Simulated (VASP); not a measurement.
Input of a VASP 6.6.1 run:

INCAR

```
  ALGO = Normal
  EDIFF = 1E-6
  ENCUT = 500
  GGA = PS
  GGA_COMPAT = False
  ISIF = 2
  ISMEAR = -1
  IVDW = 13
  LASPH = True
  LCHARG = False
  LREAL = False
  LWAVE = False
  NBANDS = 34
  NELM = 120
  PREC = Accurate
  SIGMA = 0.15
```

The input KPOINTS:

```
k-points
0
Gamma
  9 9 9
```

Contents of POSCAR:

```
Ga3Sn
1.0
    0.0000000000      3.5128517333      3.4666300000
    3.5128517333      0.0000000000      3.4666300000
    3.5128517333      3.5128517333      0.0000000000
Ga Sn
3 1
Direct
    0.2500000000      0.2500000000      0.2500000000
    0.7500000000      0.7500000000      0.7500000000
    0.5000000000      0.5000000000      0.5000000000
    0.0000000000      0.0000000000      0.0000000000
```

Potentials or basis: VASP PAW PBE potentials, release 64 (Ga_d, Sn_d).

Run with:

```sh
$ cat potpaw_PBE.64/Ga_d/POTCAR potpaw_PBE.64/Sn_d/POTCAR > POTCAR
$ mpirun -np 1 vasp_std > vasp.out
```

(1) Predict the pressure.

(2) What does it give for the dispersion energy per atom?

(3) Predict the band gap on the k mesh.

Answers

(1) -4.3 GPa.

(2) -0.262 eV.

(3) zero (an odd number of electrons rules out a gap without spin polarisation).

Caveat: the cell stands under tension; the PAW data sets were made with another functional, which shifts forces and pressure a little; spin-orbit coupling is left out, which moves the levels of the heavy elements.

Run time: the PBEsol+D4 single point behind this (4 atoms in its input) took 5.3 min on one MPI rank of Intel Xeon 8259CL. The host was shared with other jobs, which can slow a run.
